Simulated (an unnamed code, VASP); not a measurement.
## Cross-check of CdTe between VASP and the unnamed code

One calculation is typed for both programs; each brings its own data sets. How far apart do they land? The structure shown is the end of the unnamed-code relaxation below.

Calculated with the unnamed code; plane waves, with VASP 6.6.1 beside it; HSE06.

### 1. Set-up

Symmetry: F-43m, No. 216, cubic system. The conventional cell has a = 6.564 Å, b = 6.564 Å, c = 6.564 Å, α = 90.00°, β = 90.00°, γ = 90.00°. Cd has 4 Te at 2.84 Å nearest. Te has 4 Cd at 2.84 Å nearest. Farther neighbours and most contacts between anions are not listed.

### 2. The unnamed code: relaxation, HSE06

The unnamed code runs on its default PAW (the set named soft_2) files.

This run makes the geometry at which the two programs are then compared.

input.yaml reads:

```yaml
crystal:
  lattice:
    - [0.0, 3.3092187971, 3.3092187971]
    - [3.3092187971, 0.0, 3.3092187971]
    - [3.3092187971, 3.3092187971, 0.0]
  atoms:
    - { symbol: Cd, position: [0.0, 0.0, 0.0] }
    - { symbol: Te, position: [0.25, 0.25, 0.25] }
kpoints:
  mp_grid: { grid: [6, 6, 6] }
hamiltonian:
  xc: hse06
scf:
  occupations: { method: gaussian, width: 0.02 }
output:
  forces: true
  stress: true
  eigenvalues: true
relax:
  adjacent_minimum: "off"
  f_tol: 0.001
  max_steps: 60
  cell: { stress_tol: 0.01 }
```

Command:

```
$ dft run input.yaml --threads 8 --pin off --max-ram 14336MiB --backend cpu --events-out ev --progress --plain --runs-dir out
```

Numbers of over 12 decimals in the logs are rounded to 6 here.

The program printed:

```text
Engine: dft, x86_64-unknown-linux-gnu
Pseudopotentials: kind: paw
Pseudopotential: Cd, paw, valence charge 20, recommended cutoff 420 eV (normal), Cd.paw
Pseudopotential: Te, paw, valence charge 16, recommended cutoff 420 eV (normal), Te.paw
Functional definition: HSE06
  parameter a = 0.25
  parameter omega = 0.11/bohr
  exchange = pbe_x - a*pbe_x_sr(omega) + a*exact_x_sr(omega)
  correlation = pbe_c
Crystal: 2 atoms, lattice volume = 72.478 Å³
Basis set: ecut = 420 eV, 1411 PW (Γ), exchange–correlation on 64×64×64 points (8 copies of the dense FFT grid, shifted against one another)
Bands: 22, of which v1, the nominal top of the filled ones, is band 18 counted from 1 (17 counted from 0)
Symmetry: 24 space group operations
Space group: F-43m (ITA 216), of the structure as read, at distance tolerance 4.2e-5 Å
k-points: 16 of 216 (time reversal used)
Non-local potential: Cd, projectors of the file, l = 0: 3, l = 1: 2, l = 2: 2, l = 3: 1
Non-local potential: Te, projectors of the file, l = 0: 2, l = 1: 2, l = 2: 2, l = 3: 2
PAW form: soft (Blöchl's): semilocal exchange-correlation on the pseudo side does not see the compensation charge
PAW frozen core: Cd, regenerated for the run's functional, and the local potential with it (the file was generated under x = pbe(κ = 0.804, μ = 0.219515), c = pbe(β = 0.066725))
PAW frozen core: Te, regenerated for the run's functional, and the local potential with it (the file was generated under x = pbe(κ = 0.804, μ = 0.219515), c = pbe(β = 0.066725))
PAW one-centre angular grid: Cd, 590 points (default); XC on 64 Gauss nodes
PAW one-centre angular grid: Te, 590 points (default); XC on 64 Gauss nodes
Initial density: superposition of atomic densities (neutral atoms: chi_scale 0, normalization atom), corrected by the library's trained network
Initial wavefunctions: pseudopotential atomic-orbital guess
Functional: x = pbe(κ = 0.804, μ = 0.219515), c = pbe(β = 0.066725), warm-up for x = pbe(κ = 0.804, μ = 0.219515) + 0.25 (exact − pbe) at short range (hse, ω = 0.207870 Å⁻¹), c = pbe(β = 0.066725); HSE06 as pw.x's `hse` composes it (authors' and Libxc's form: `xc: wpbeh`)
SCF iter   1: F=—  HF=-15235.334382 eV  |F-HF|=—  |Δ(HF+E_count)|=         —  Δρ=1.57e-3  dr2=3.77e-3  ethr=1.77e-3  ⟨swp⟩=8.6  Hψ=1511  notcnv=0
preconditioner: auto → none  [insulator: Δε(μ)=0.559 eV  Ē_g=11.155 eV  σ=0.020 eV  W_gap=1.00  n_scr=14 (ndim 8)  ℏωp=18.5 eV  f_vac=0.207  D(μ)=0.00/eV (n_scr^D=0)]
iter 2 solved again at ethr=2.72e-7 eV; its pass at ethr=1.05e-5 eV (dr2=9.81e-5 eV) is discarded
SCF iter   2: F=—  HF=-15235.333847 eV  |F-HF|=—  |Δ(HF+E_count)|=   5.35e-4  Δρ=3.61e-4  dr2=1.04e-4  ethr=2.72e-7  ⟨swp⟩=3.3  Hψ=1761  notcnv=0  defer=1
SCF iter   3: F=-15235.333960 eV  HF=-15235.333921 eV  |F-HF|=3.86e-5  |Δ(HF+E_count)|=   7.37e-5  Δρ=1.58e-4  dr2=2.18e-5  ethr=2.72e-7  ⟨swp⟩=3.1  Hψ=895  notcnv=0
SCF 1 stopped early in 3 iterations: F = -15235.333960 eV  dr2 = 2.18e-5
  greatest PAW one-centre occupation: 1.000 electrons in one spin orbital (limit 2), on the Cd atom at site 0 (counted from 0), in its partial waves of l = 0
Initial density: handed on by an earlier stage of this run
Initial wavefunctions: those handed on with the density
Functional: x = pbe(κ = 0.804, μ = 0.219515) + 0.25 (exact − pbe) at short range (hse, ω = 0.207870 Å⁻¹), c = pbe(β = 0.066725); HSE06 as pw.x's `hse` composes it (authors' and Libxc's form: `xc: wpbeh`)
Exchange kernel: α = 0.2500, screened, ω = 0.2079 Å⁻¹, Wigner–Seitz truncation, v(0) = 1046.9112 eV·Å³, q-mesh 6×6×6, nearest image of the exchange supercell L = 28.08 Å, pair-density grid 18×18×18, without the augmentation charges, whose exchange is taken in its separable form by FFT convolution over the k-point mesh (sized by the pseudopotential files, 27×27×27 at the most), smooth part of the exact exchange by density-matrix convolution
Frozen-core exchange: fock
SCF iter   1: F=—  HF=-15243.627750 eV  |F-HF|=—  |Δ(HF+E_count)|=         —  Δρ=5.59e-3  dr2=1.73e-2  ethr=6.05e-7  ⟨swp⟩=8.0  Hψ=1669  notcnv=0
preconditioner: auto → none  [insulator: Δε(μ)=1.357 eV  Ē_g=12.968 eV  σ=0.020 eV  W_gap=1.00  n_scr=14 (ndim 8)  ℏωp=18.5 eV  f_vac=0.205  D(μ)=0.00/eV (n_scr^D=0)]
SCF iter   2: F=—  HF=-15243.623365 eV  |F-HF|=—  |Δ(HF+E_count)|=   4.38e-3  Δρ=1.95e-3  dr2=2.02e-3  ethr=6.05e-7  ⟨swp⟩=4.0  Hψ=1173  notcnv=0
SCF iter   3: F=—  HF=-15243.631339 eV  |F-HF|=—  |Δ(HF+E_count)|=   7.97e-3  Δρ=1.40e-3  dr2=9.01e-4  ethr=6.05e-7  ⟨swp⟩=4.2  Hψ=1168  notcnv=0
SCF iter   4: F=—  HF=-15243.631192 eV  |F-HF|=—  |Δ(HF+E_count)|=   1.47e-4  Δρ=3.79e-4  dr2=7.05e-5  ethr=6.05e-7  ⟨swp⟩=3.0  Hψ=805  notcnv=0
[...]
SCF 16 converged in 2 iterations: F = -15243.637736 eV  dr2 = 1.98e-13
  Residual-converged pass: ⟨swp⟩=4.0  Hψ=1087  notcnv=0  max |occ|·‖R‖ = 9.2e-9 eV (tolerance 1.0e-8 eV)  dr2=1.57e-13  dr2_onsite=4.52e-14  max |Δocc| = 0.0e0
hybrid outer 3: dexx = +3.411e-13 eV, tail = 5.63e-13 eV, Δε = 5.29e-6 eV (about 7.98e-7 eV left of the loop's levels), ΔF = 2.08e-17 eV/Å (tail 4.22e-6)
[...]
Exchange kernel: α = 0.2500, screened, ω = 0.2079 Å⁻¹, Wigner–Seitz truncation, v(0) = 1046.9076 eV·Å³, q-mesh 6×6×6, nearest image of the exchange supercell L = 27.85 Å, pair-density grid 18×18×18, without the augmentation charges, whose exchange is taken in its separable form by FFT convolution over the k-point mesh (sized by the pseudopotential files, 27×27×27 at the most), smooth part of the exact exchange by density-matrix convolution
Frozen-core exchange: fock
SCF iter   1: F=—  HF=-15243.636665 eV  |F-HF|=—  |Δ(HF+E_count)|=         —  Δρ=3.71e-6  dr2=5.82e-9  ethr=5.30e-10  ⟨swp⟩=10.6  Hψ=1126  notcnv=0
SCF iter   2: F=—  HF=-15243.636665 eV  |F-HF|=—  |Δ(HF+E_count)|=   2.04e-9  Δρ=5.75e-7  dr2=1.50e-10  ethr=1.60e-11  ⟨swp⟩=3.1  Hψ=806  notcnv=0
SCF iter   3: F=—  HF=-15243.636665 eV  |F-HF|=—  |Δ(HF+E_count)|=  1.82e-12  Δρ=1.02e-7  dr2=4.01e-11  ethr=1.00e-12  ⟨swp⟩=2.8  Hψ=654  notcnv=0
SCF iter   4: F=—  HF=-15243.636665 eV  |F-HF|=—  |Δ(HF+E_count)|=  3.84e-10  Δρ=2.25e-7  dr2=2.67e-11  ethr=1.25e-12 (applied; sched 1.00e-12)  ⟨swp⟩=3.6  Hψ=834  notcnv=0
SCF iter   5: F=—  HF=-15243.636665 eV  |F-HF|=—  |Δ(HF+E_count)|=  1.27e-11  Δρ=3.38e-8  dr2=1.52e-12  ethr=1.00e-12  ⟨swp⟩=2.0  Hψ=641  notcnv=0
SCF iter   6: F=-15243.636665 eV  HF=-15243.636665 eV  |F-HF|=1.82e-12  |Δ(HF+E_count)|=  1.09e-11  Δρ=2.77e-8  dr2=4.65e-13  ethr=1.01e-12 (applied; sched 1.00e-12)  ⟨swp⟩=2.6  Hψ=655  notcnv=0
SCF 18 converged in 6 iterations: F = -15243.636665 eV  dr2 = 4.65e-13
  Residual-converged pass: ⟨swp⟩=4.0  Hψ=1024  notcnv=0  max |occ|·‖R‖ = 8.8e-9 eV (tolerance 1.0e-8 eV)  dr2=4.30e-13  dr2_onsite=4.52e-14  max |Δocc| = 0.0e0
hybrid outer 2: dexx = +6.054e-10 eV, tail = 5.86e-11 eV, Δε = 1.14e-4 eV (about 5.19e-6 eV left of the loop's levels)
Exchange kernel: α = 0.2500, screened, ω = 0.2079 Å⁻¹, Wigner–Seitz truncation, v(0) = 1046.9076 eV·Å³, q-mesh 6×6×6, nearest image of the exchange supercell L = 27.85 Å, pair-density grid 18×18×18, without the augmentation charges, whose exchange is taken in its separable form by FFT convolution over the k-point mesh (sized by the pseudopotential files, 27×27×27 at the most), smooth part of the exact exchange by density-matrix convolution
Frozen-core exchange: fock
SCF iter   1: F=—  HF=-15243.636665 eV  |F-HF|=—  |Δ(HF+E_count)|=         —  Δρ=6.84e-8  dr2=2.68e-12  ethr=1.70e-12 (applied; sched 1.00e-12)  ⟨swp⟩=10.8  Hψ=1065  notcnv=0
SCF iter   2: F=-15243.636665 eV  HF=-15243.636665 eV  |F-HF|=0.00e0  |Δ(HF+E_count)|=    0.00e0  Δρ=1.90e-8  dr2=9.73e-14  ethr=1.00e-12  ⟨swp⟩=2.0  Hψ=640  notcnv=0
SCF 19 converged in 2 iterations: F = -15243.636665 eV  dr2 = 9.73e-14
  Residual-converged pass: ⟨swp⟩=4.0  Hψ=1007  notcnv=0  max |occ|·‖R‖ = 7.3e-9 eV (tolerance 1.0e-8 eV)  dr2=9.84e-14  dr2_onsite=1.83e-14  max |Δocc| = 0.0e0
hybrid outer 3: dexx = +5.684e-14 eV, tail = 2.53e-13 eV, Δε = 2.72e-6 eV (about 4.26e-7 eV left of the loop's levels), ΔF = 6.48e-17 eV/Å (tail 2.87e-6)
relax step   5: F+E_penalty+E_count = -15243.63666528 eV  Δ(F+E_penalty+E_count) = +1.070e-3 eV  max|allowed force component| = 4.380e-17 eV/Å  Δτ_max = 0.0000 Å  P = -0.000 GPa  Ω = 70.698 Å³  stress off target by 6.32e-5 GPa  SCF on the basis re-selected at this cell (its energy is not comparable with the rows above)  (13 SCF iters)
basis re-selected at this cell: Δ(F+E_penalty+E_count) = +1.070e-3 eV, ΔP = +0.000 GPa vs the last step (what re-selecting the basis moved, of the pressure what is left beyond the Pulay correction that the steps carried, after the strain that the cell walked since its last selection, with what the two solves' SCF thresholds leave and, on support functions, any second-order correction that the steps lacked; it is no m [...]
hybrid SCF converged: 3 outer / 13 inner (+0 warm-up), last move |dexx| = 5.68e-14 eV, tail = 2.53e-13 eV
Stability not checked: this state was not tested for a lower state beside it, because the functional holds exact exchange (a hybrid, or Hartree-Fock), whose exchange loop this test does not read (fock_operator; see scf.lower_state_search)
Free energy (F): -15243.636665 eV
Frozen-core exchange: fock
Harris-Foulkes:  -15243.636665 eV  (|F-HF|=0.00e0)
Internal energy: -15243.636665 eV  (E = F + TS)
E sigma→0 (E₀):  -15243.636665 eV
Fermi energy:    7.204479 eV
--- Per-component energies (eV) ---
  E_band       = -895.142978
  E_kinetic    = 685.643952
  E_local      = -5504.772852  (includes V_loc(G=0)·N_el)
  E_nonlocal   = -277.219428
  E_hartree    = 2771.927597
  E_xc         = -240.847342
  E_vxc        = -258.785459  (∫ρ·V_xc dr)
  E_exx        = -133.432479  (= α·E_x^exact, valence–valence)
  E_paw        = -8682.070738  (= ΣΔE_a)
  E_vpaw       = -816.999251  (= ΣTr[D̂ρ^β])
  E_aug_tail   = -0.000173  (compensation charges beyond the density's cutoff)
  E_ewald      = -3862.082489
  E_core_change = -0.782715  (= ΣΔE_core)
  E_smearing   = -0.000000  (= −TS)
  E_closure    = 0.000000  (closes the sum)
  Σ components = -15243.636665   (vs F -15243.636665, Δ=-1.82e-12)
--- Forces (eV/Å), atoms counted from 1 ---
  atom   1  Cd     0.00000000    -0.00000000    -0.00000000
  atom   2  Te     0.00000000     0.00000000     0.00000000
  max |Σ_I F_I| component: 7.89e-17 eV/Å
--- Stress (GPa, compression-positive) ---
       -0.000063      -0.000000      -0.000000
       -0.000000      -0.000063       0.000000
       -0.000000       0.000000      -0.000063
  P = ⅓ Tr σ = -0.0001 GPa (-0.001 kbar)
--- Band table (eV; the first three rows and the last of 16) ---
  k-point 0: bands = [... 14 lower, -2.8297, 6.4519, 6.4519, 6.4519, 7.9568, 11.9383, 11.9383, 11.9383]
  k-point 1: bands = [... 14 lower, -2.8306, 4.7610, 6.2291, 6.2291, 9.0270, 11.9943, 12.2826, 12.2826]
  k-point 2: bands = [... 14 lower, -2.6566, 2.8097, 5.8484, 5.8484, 9.1623, 12.5617, 12.5617, 13.5224]
  k-point 15: bands = [... 14 lower, -2.1780, 2.1602, 4.2219, 4.3537, 10.9829, 11.0027, 14.0323, 14.3056]
--- Relaxed structure (4 steps of the walk, 4 accepted, 1 SCFs on fresh bases) ---
  F+E_penalty+E_count = -15243.63666528 eV   max|allowed force component| = 4.380e-17 eV/Å   (the final SCF, on the basis selected at the relaxed cell)
  cell:  # Å, volume = 70.6977 Å³
    - [0, 3.281897, 3.281897]
    - [3.281897, 0, 3.281897]
    - [3.281897, 3.281897, 0]
  atoms:
    - { symbol: Cd, position: [0, 0, 0] }
    - { symbol: Te, position: [0.25, 0.25, 0.25] }
```

Run time: 93 s. Hardware: 8 threads of Intel Xeon at 2.70GHz, shared host; peak memory 2.4 GiB.

The column dr2 measures how far the density is from self-consistency, as an energy; F and HF (Harris–Foulkes) agree once it is small.

(Continued in part 2 of 2.)

[Lines on the potential files, build, host, timing and source positions are cut from VASP's logs without a mark.]

[Logs are printed without paths, hosts, clocks, repeated set-up lines and the standing remarks that a program may print on its own settings, such as how far it seeks lower states.]

[Hosts, paths, dates, database ids (printed as entryN), source tags and the programs' standing remarks are cut or masked in the printed files.]

[VASP runs that did not converge can be left out without a line of their own.]
